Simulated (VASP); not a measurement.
# A VASP study of CeSb (r2SCAN + U): structure first, properties next, part 3 of 7

Aim: relax CeSb, then compute properties on the relaxed cell. Left out of this account: 1 further run (relaxation: a spoilt try). The start is a cell from a database of measured crystal structures.

VASP 6.6.1, plane waves and PAW; the level of theory is named at each step.

Still holding for the runs below: DFT+U on an f shell has many metastable occupations, and no search among them was made.

Still holding for the runs below: The cell holds one magnetic atom, so no antiferromagnetic order fits into it. Experiment finds antiferromagnetic order in this phase (below 17 K, arxiv:1611.02927), so this ferromagnetic run describes another state. The k-mesh is coarse for a metal.

So far, moment of the cell, from the last line of the log (μB): step 2 (full relaxation (r2SCAN + U)) 0.839; step 3 (second relaxation) 0.838. The relaxed cell has a = 6.348 Å (conventional setting).

The database entry behind the starting cell differs from later determinations by our own check (about 0.3 % short), so it need not match the best structure at ambient conditions.

### 4. Single point with fields (r2SCAN + U)

Level of this step: r2SCAN, DFT+U (Ce f 7 eV), spin-polarised from a ferromagnetic start (one magnetic atom a cell); plane waves and PAW (Ce, Sb) (VASP).

The relaxed cell gets a fresh self-consistent run, on a basis set for its own volume, to fix the density and to check the remaining stress.

Contents of INCAR:

```
SYSTEM = CeSb
PREC = Accurate
ENCUT = 400
EDIFF = 1E-06
NELM = 100
ISMEAR = 0
SIGMA = 0.05
LREAL = .FALSE.
ALGO = Normal
METAGGA = R2SCAN
LASPH = .TRUE.
NBANDS = 15
ISPIN = 2
MAGMOM = 1 0
LDAU = .TRUE.
LDAUTYPE = 2
LDAUL = 3 -1
LDAUU = 7 0
LDAUJ = 0 0
LDAUPRINT = 1
LMAXMIX = 6
LORBIT = 11
LWAVE = .FALSE.
LCHARG = .TRUE.
ISIF = 2
LELF = .TRUE.
LVHAR = .TRUE.
```

Contents of POSCAR:

```
CeSb
1.0
    0.0000000000      3.1738509633      3.1738509633
    3.1738509633      0.0000000000      3.1738509633
    3.1738509633      3.1738509633      0.0000000000
Ce Sb
1 1
Direct
    0.0000000000      0.0000000000      0.0000000000
    0.5000000000      0.5000000000      0.5000000000
```

Contents of KPOINTS:

```
Automatic mesh
0
Gamma
6 6 6
0 0 0
```

Potentials, in the order of the species: Ce and Sb (PBE family, release 64).

On the command line:

```
$ mpirun -np 2 vasp_std
```

The log of the run:

```text
[banner, memory and clock lines left out]
running    2 mpi-ranks, on    1 nodes
 distrk:  each k-point on    2 cores,    1 groups
 distr:  one band on    1 cores,    2 groups

 POSCAR found type information on POSCAR CeSb
 POSCAR found :  2 types and       2 ions
 [... a notice as in an earlier step ...]

 LDA part: xc-table for (None), standard interpolation
|                                                                             |
|           W    W    AA    RRRRR   N    N  II  N    N   GGGG   !!!           |
|           W    W   A  A   R    R  NN   N  II  NN   N  G    G  !!!           |
|           W    W  A    A  R    R  N N  N  II  N N  N  G       !!!           |
|           W WW W  AAAAAA  RRRRR   N  N N  II  N  N N  G  GGG   !            |
|           WW  WW  A    A  R   R   N   NN  II  N   NN  G    G                |
|           W    W  A    A  R    R  N    N  II  N    N   GGGG   !!!           |
|                                                                             |
|     The number of bands has been changed from the values supplied in        |
|     The orbitals not found in the WAVECAR file will be initialized with     |
|     random numbers, which is usually adequate. For correlated               |
|     calculations, however, you should redo the groundstate calculation.     |
|     I found NBANDS = 15. Now, NBANDS = 16.                                  |
|                                                                             |

 POSCAR, INCAR and KPOINTS ok, starting setup
 FFT: planning ... GRIDC
 FFT: planning ... GRID_SOFT
 FFT: planning ... GRID
 WAVECAR not read
 entering main loop
       N       E                     dE             d eps       ncg     rms          rms(c)
DAV:   1     0.886272783480E+02    0.88627E+02   -0.56106E+03  1024   0.909E+02
DAV:   2    -0.497214133287E+02   -0.13835E+03   -0.12940E+03  1336   0.189E+02
DAV:   3    -0.617409210336E+02   -0.12020E+02   -0.11907E+02  1400   0.763E+01
DAV:   4    -0.623209307919E+02   -0.58001E+00   -0.57846E+00  1720   0.165E+01
DAV:   5    -0.623409494002E+02   -0.20019E-01   -0.20013E-01  1416   0.306E+00    0.865E+00
DAV:   6    -0.563003102139E+02    0.60406E+01   -0.10362E+01  1712   0.174E+01    0.299E+00
DAV:   7    -0.563851997173E+02   -0.84890E-01   -0.13895E+00  1440   0.677E+00    0.247E+00
DAV:   8    -0.568562906402E+02   -0.47109E+00   -0.36047E+00  1584   0.865E+00    0.772E+00
DAV:   9    -0.569945397571E+02   -0.13825E+00   -0.22558E-01  1696   0.394E+00    0.802E+00
DAV:  10    -0.568255600474E+02    0.16898E+00   -0.13010E-01  1592   0.296E+00    0.554E+00
DAV:  11    -0.567340940349E+02    0.91466E-01   -0.44883E-02  1736   0.153E+00    0.461E+00
DAV:  12    -0.566708809124E+02    0.63213E-01   -0.97482E-02  1680   0.262E+00    0.319E+00
DAV:  13    -0.565680703713E+02    0.10281E+00   -0.55963E-01  1688   0.555E+00    0.451E-01
DAV:  14    -0.565835345691E+02   -0.15464E-01   -0.46770E-02  1600   0.118E+00    0.110E+00
DAV:  15    -0.565839082079E+02   -0.37364E-03   -0.62842E-02  1656   0.194E+00    0.287E-01
DAV:  16    -0.565843440293E+02   -0.43582E-03   -0.27557E-03  1616   0.409E-01    0.133E-01
DAV:  17    -0.565842980706E+02    0.45959E-04   -0.15602E-04  1632   0.966E-02    0.162E-01
DAV:  18    -0.565844030236E+02   -0.10495E-03   -0.18814E-04  1584   0.113E-01    0.115E-01
DAV:  19    -0.565844516654E+02   -0.48642E-04   -0.36375E-04  1720   0.151E-01    0.341E-02
DAV:  20    -0.565844637043E+02   -0.12039E-04   -0.99387E-05  1896   0.703E-02    0.113E-02
DAV:  21    -0.565844639363E+02   -0.23193E-06   -0.15357E-05  1656   0.293E-02    0.203E-02
DAV:  22    -0.565844638320E+02    0.10431E-06   -0.65125E-07  1072   0.498E-03
   1 F= -.56584464E+02 E0= -.56578835E+02  d E =-.112579E-01  mag=     0.8382
```

The job ended after 91 s (2 MPI ranks of AMD EPYC 7R43, shared host; peak memory 0.27 GiB).

OUTCAR, selected parts (step 4):

```text
The static configuration has the point symmetry O_h .

 Found     16 irreducible k-points:

   k-points           NKPTS =     16   k-points in BZ     NKDIM =     16   number of bands    NBANDS=     16

   NELECT =      17.0000    total number of electrons

atom =   1  type =  1  l = 3

 onsite density matrix

spin component  1

  0.1519 -0.0000  0.1144  0.0000 -0.0000  0.0000  0.0000
 -0.0000  0.0037 -0.0000 -0.0000 -0.0000  0.0000  0.0000
  0.1144 -0.0000  0.0928 -0.0000  0.0000  0.0000 -0.0000
  0.0000 -0.0000 -0.0000  0.2405 -0.0000 -0.0000 -0.0000
 -0.0000 -0.0000  0.0000 -0.0000  0.0928 -0.0000 -0.1144
  0.0000  0.0000  0.0000 -0.0000 -0.0000  0.0041  0.0000
  0.0000  0.0000 -0.0000 -0.0000 -0.1144  0.0000  0.1519

spin component  2

  0.0072 -0.0000  0.0028  0.0000  0.0000 -0.0000  0.0000
 -0.0000  0.0006  0.0000 -0.0000 -0.0000 -0.0000  0.0000
  0.0028  0.0000  0.0057 -0.0000  0.0000  0.0000 -0.0000
  0.0000 -0.0000 -0.0000  0.0094 -0.0000 -0.0000  0.0000
  0.0000 -0.0000  0.0000 -0.0000  0.0057 -0.0000 -0.0028
 -0.0000 -0.0000  0.0000 -0.0000 -0.0000  0.0035 -0.0000
  0.0000  0.0000 -0.0000  0.0000 -0.0028 -0.0000  0.0072

 occupancies and eigenvectors

  o =  0.0006  v =  0.0000  0.0000  0.0000  0.0000  0.0000  0.0000  0.0000 -0.0000 -1.0000  0.0000 -0.0000  0.0000 -0.0000  0.0000      0.0000  0.0000  0.0000  0.0000  0.0000  0.0000  0.0000  0.0000  0.0000  0.0000  0.0000  0.0000  0.0000  0.0000
  o =  0.0035  v =  0.0000  0.0000  0.0000  0.0000  0.0000  0.0000  0.0000  0.0005 -0.0000 -0.0006  0.0000 -0.0024  1.0000 -0.0019      0.0000  0.0000  0.0000  0.0000  0.0000  0.0000  0.0000  0.0000  0.0000  0.0000  0.0000  0.0000  0.0000  0.0000
  o =  0.0035  v =  0.0000  0.0000  0.0000  0.0000  0.0000  0.0000  0.0000 -0.0052  0.0000  0.0067 -0.0000  0.7905  0.0030  0.6123      0.0000  0.0000  0.0000  0.0000  0.0000  0.0000  0.0000  0.0000  0.0000  0.0000  0.0000  0.0000  0.0000  0.0000
  o =  0.0035  v =  0.0000  0.0000  0.0000  0.0000  0.0000  0.0000  0.0000  0.6124  0.0000 -0.7905 -0.0000  0.0067 -0.0007  0.0052      0.0000  0.0000  0.0000  0.0000  0.0000  0.0000  0.0000  0.0000  0.0000  0.0000  0.0000  0.0000  0.0000  0.0000
  o =  0.0037  v = -0.0000  1.0000  0.0000 -0.0000  0.0000  0.0000  0.0000  0.0000  0.0000  0.0000  0.0000  0.0000  0.0000  0.0000      0.0000  0.0000  0.0000  0.0000  0.0000  0.0000  0.0000  0.0000  0.0000  0.0000  0.0000  0.0000  0.0000  0.0000
  o =  0.0041  v = -0.0023 -0.0000  0.0029 -0.0000  0.7901  0.0353  0.6120  0.0000  0.0000  0.0000  0.0000  0.0000  0.0000  0.0000      0.0000  0.0000  0.0000  0.0000  0.0000  0.0000  0.0000  0.0000  0.0000  0.0000  0.0000  0.0000  0.0000  0.0000
  o =  0.0041  v = -0.6124 -0.0000  0.7906  0.0000 -0.0029 -0.0006 -0.0023  0.0000  0.0000  0.0000  0.0000  0.0000  0.0000  0.0000      0.0000  0.0000  0.0000  0.0000  0.0000  0.0000  0.0000  0.0000  0.0000  0.0000  0.0000  0.0000  0.0000  0.0000
  o =  0.0041  v =  0.0003 -0.0000 -0.0004 -0.0000  0.0279 -0.9994  0.0216  0.0000  0.0000  0.0000  0.0000  0.0000  0.0000  0.0000      0.0000  0.0000  0.0000  0.0000  0.0000  0.0000  0.0000  0.0000  0.0000  0.0000  0.0000  0.0000  0.0000  0.0000
  o =  0.0094  v =  0.0000  0.0000  0.0000  0.0000  0.0000  0.0000  0.0000  0.0013 -0.0000  0.0010  1.0000 -0.0019 -0.0000  0.0025      0.0000  0.0000  0.0000  0.0000  0.0000  0.0000  0.0000  0.0000  0.0000  0.0000  0.0000  0.0000  0.0000  0.0000
  o =  0.0094  v =  0.0000  0.0000  0.0000  0.0000  0.0000  0.0000  0.0000 -0.0039 -0.0000 -0.0030  0.0032  0.6124  0.0000 -0.7906      0.0000  0.0000  0.0000  0.0000  0.0000  0.0000  0.0000  0.0000  0.0000  0.0000  0.0000  0.0000  0.0000  0.0000
  o =  0.0094  v =  0.0000  0.0000  0.0000  0.0000  0.0000  0.0000  0.0000 -0.7906  0.0000 -0.6124  0.0017 -0.0030 -0.0000  0.0039      0.0000  0.0000  0.0000  0.0000  0.0000  0.0000  0.0000  0.0000  0.0000  0.0000  0.0000  0.0000  0.0000  0.0000
  o =  0.2405  v = -0.0000 -0.0000  0.0000  0.0021  0.6124  0.0000 -0.7906  0.0000  0.0000  0.0000  0.0000  0.0000  0.0000  0.0000      0.0000  0.0000  0.0000  0.0000  0.0000  0.0000  0.0000  0.0000  0.0000  0.0000  0.0000  0.0000  0.0000  0.0000
  o =  0.2405  v =  0.7906 -0.0000  0.6124  0.0000 -0.0000  0.0000  0.0000  0.0000  0.0000  0.0000  0.0000  0.0000  0.0000  0.0000      0.0000  0.0000  0.0000  0.0000  0.0000  0.0000  0.0000  0.0000  0.0000  0.0000  0.0000  0.0000  0.0000  0.0000
  o =  0.2405  v =  0.0000 -0.0000 -0.0000 -1.0000  0.0013  0.0000 -0.0017  0.0000  0.0000  0.0000  0.0000  0.0000  0.0000  0.0000      0.0000  0.0000  0.0000  0.0000  0.0000  0.0000  0.0000  0.0000  0.0000  0.0000  0.0000  0.0000  0.0000  0.0000

 E-fermi :   7.2330

 spin component 1
 k-point     1 :       0.0000    0.0000    0.0000
  band No.  band energies     occupation
    ...
      4     -12.2597      1.00000
      5      -3.0614      1.00000
      6       6.2897      1.00000
      7       6.2897      1.00000
      8       6.2897      1.00000
      9       7.6118      0.00000
     10       7.6118      0.00000
     11       7.6118      0.00000
     12       8.1484      0.00000
     13       8.1484      0.00000
    ...

 k-point     2 :       0.1667    0.0000    0.0000
  band No.  band energies     occupation
    ...
      4     -12.2621      1.00000
      5      -2.7416      1.00000
      6       5.2835      1.00000
      7       5.6687      1.00000
      8       5.6687      1.00000
      9       7.2740      0.12315
     10       7.4608      0.00000
     11       7.4608      0.00000
     12       8.0277      0.00000
     13       8.0277      0.00000
    ...

 k-point     3 :       0.3333    0.0000    0.0000
  band No.  band energies     occupation
    ...
      5      -1.9976      1.00000
      6       3.6042      1.00000
      7       4.8034      1.00000
      8       4.8034      1.00000
      9       7.2036      0.79773
     10       7.3421      0.00101
     11       7.3422      0.00101
     12       8.7858      0.00000
     13       8.7936      0.00000
     14       8.7936      0.00000
    ...

 k-point     4 :       0.5000    0.0000    0.0000
  band No.  band energies     occupation
    ...
      5      -1.5274      1.00000
      6       2.8081      1.00000
      7       4.4754      1.00000
      8       4.4754      1.00000
      9       7.2212      0.63071
     10       7.3221      0.00588
     11       7.3221      0.00587
     12       8.9196      0.00000
     13       9.2307      0.00000
     14       9.2307      0.00000
    ...

  Total       -0.0667393     -0.0667393     -0.0667393     -0.0000000      0.0000000      0.0000000
  in kB       -1.6722545     -1.6722545     -1.6722545     -0.0000000      0.0000000      0.0000000
  external PRESSURE =      -1.6722545 kB  Pullay stress =       0.0000000 kB

 POSITION                                       TOTAL-FORCE (eV/Angst)
 -----------------------------------------------------------------------------------
      0.00000      0.00000      0.00000        -0.000000     -0.000000     -0.000000
      3.17385      3.17385      3.17385         0.000000      0.000000      0.000000
 -----------------------------------------------------------------------------------
    total drift:                               -0.000000      0.000000      0.000000

  FREE ENERGIE OF THE ION-ELECTRON SYSTEM (eV)
  ---------------------------------------------------
  free  energy   TOTEN  =       -56.5844638320 eV

  energy  without entropy=      -56.5732059136  energy(sigma->0) =      -56.57883487

 total charge
# of ion       s       p       d       f       tot
--------------------------------------------------
    1        2.045   5.755   0.904   0.773   9.477
    2        1.103   1.456   0.019   0.000   2.578
--------------------------------------------------
tot          3.148   7.211   0.923   0.773  12.055

 magnetization (x)
# of ion       s       p       d       f       tot
--------------------------------------------------
    1        0.001  -0.011   0.075   0.695   0.761
    2       -0.006  -0.036   0.004   0.000  -0.037
--------------------------------------------------
tot         -0.004  -0.047   0.079   0.695   0.723

[... 7 parts as in an earlier step ...]

[... 9 further parts left out ...]
```

With spin, VASP writes an ELF for each channel.

Numbers from this step:

| Property | Result |
| --- | --- |
| SCF cycles | 22 |
| bands | 16 |
| Fermi energy | 7.233 eV |
| pressure | -0.1672 GPa |
| moment of the cell, from the last line of the log | 0.8382 μB |

Valence electrons inside each PAW sphere by angular momentum. Sphere charges, by row:

| atom | s (e) | p (e) | d (e) | f (e) | tot (e) |
| --- | --- | --- | --- | --- | --- |
| Ce1 | 2.045 | 5.755 | 0.904 | 0.773 | 9.477 |
| Sb2 | 1.103 | 1.456 | 0.019 | 0 | 2.578 |

Spin density in the ac plane of the conventional cell at fractional y = 0.000, with atoms of Ce and Sb within 0.2 Å of it.

Ten even steps from '_' (-0.01 e/Å³) to '@' (0.75 e/Å³), each cell a mean:
```
%%==..__________________________::**
==..______________________________::
..__________________________________
____________________________________
____________________________________
____________________________________
________________..::________________
______________..==**::______________
____________..==%%@@**::____________
______________::**%%==..____________
________________::==..______________
__________________..________________
____________________________________
____________________________________
____________________________________
::________________________________..
**::____________________________..==
@@**::________________________..==%%
```
Columns run along a (6.3 Å), rows up along c (6.3 Å), edges of the conventional cell, whose origin can differ from the input's. Atoms in or near the plane, at fractional coordinates: Ce at (0.00, 0.00), Ce at (0.50, 0.50), Sb at (0.50, 0.00), Sb at (0.00, 0.50).

Valence density in the ac plane of the conventional cell at fractional y = 0.000, with atoms of Ce and Sb within 0.2 Å of it. It is the smooth field of the valence electrons, not physical close to the nuclei.

Ten even steps from '0' (-0.3 e/Å³) to '9' (2.2 e/Å³), each cell a mean:
```
597322221012222497
974212222222211369
532111222222111234
221111122221111112
221111112221111112
222111123321111122
222211247753111222
122222379995222221
012222595197322220
012222497597322221
222211369974212222
222111234532111222
221111112221111122
221111112221111112
321111122222111123
753111222222211247
995222221122222379
197322220012222595
```
Columns run along a (6.3 Å), rows up along c (6.3 Å), edges of the conventional cell, whose origin can differ from the input's. Atoms in or near the plane, at fractional coordinates: Ce at (0.00, 0.00), Ce at (0.50, 0.50), Sb at (0.50, 0.00), Sb at (0.00, 0.50).

ELF of down spins in the ac plane of the conventional cell at fractional y = 0.000, with atoms of Ce and Sb within 0.2 Å of it. It is the smooth field of the valence electrons, not physical close to the nuclei.

Ten even steps from '_' (0.09) to '@' (0.86), each cell a mean:
```
==%%@@==::##@@%%**++##@@%%++::##@@**
@@@@##::::##@@@@%%%%%%@@%%==..++@@@@
%%**--__..**%%@@@@@@@@@@##--__..++##
--::____..--**########**++::____..::
++====--......::::--::....__::--==++
@@%%%%**--____::==++--..__..++##%%%%
@@@@@@%%==__--##@@@@%%++....**@@@@@@
**%%@@%%==::**@@%%##@@%%--::##@@%%##
==**@@@@++--%%@@==..##@@++--##@@%%++
++##@@%%++::##@@**==%%@@==::##@@%%**
%%%%@@%%==..++@@@@@@@@##::::##@@@@%%
@@@@@@##--__..++##%%**--__..**%%@@@@
####**++::____..::--::____..--**####
--::....__::--==++++====--......::::
++--..__..++##%%%%@@%%%%**--____::==
@@%%++....**@@@@@@@@@@@@%%==__--##@@
##@@%%--::##@@%%##**%%@@%%==::**@@%%
..##@@++--##@@%%++==**@@@@++--%%@@==
```
Columns run along a (6.3 Å), rows up along c (6.3 Å), edges of the conventional cell, whose origin can differ from the input's. Atoms in or near the plane, at fractional coordinates: Ce at (0.00, 0.00), Ce at (0.50, 0.50), Sb at (0.50, 0.00), Sb at (0.00, 0.50).

In this run the pressure is -0.17 GPa, small enough to go on.

(Part 3 of 7 ends here.)

[Lines on the potential files, build, host, timing and source positions are cut from VASP's logs without a mark.]

[Logs are printed without paths, hosts, clocks, repeated set-up lines and the standing remarks that a program may print on its own settings, such as how far it seeks lower states.]

[Hosts, paths, dates, database ids (printed as entryN), source tags and the programs' standing remarks are cut or masked in the printed files.]

[A measured line is paired with the nearest computed mode of its activity, which favours agreement.]

[In band tables of VASP the shares of atoms and orbitals are scaled to a sum of 1 inside the atoms' spheres.]
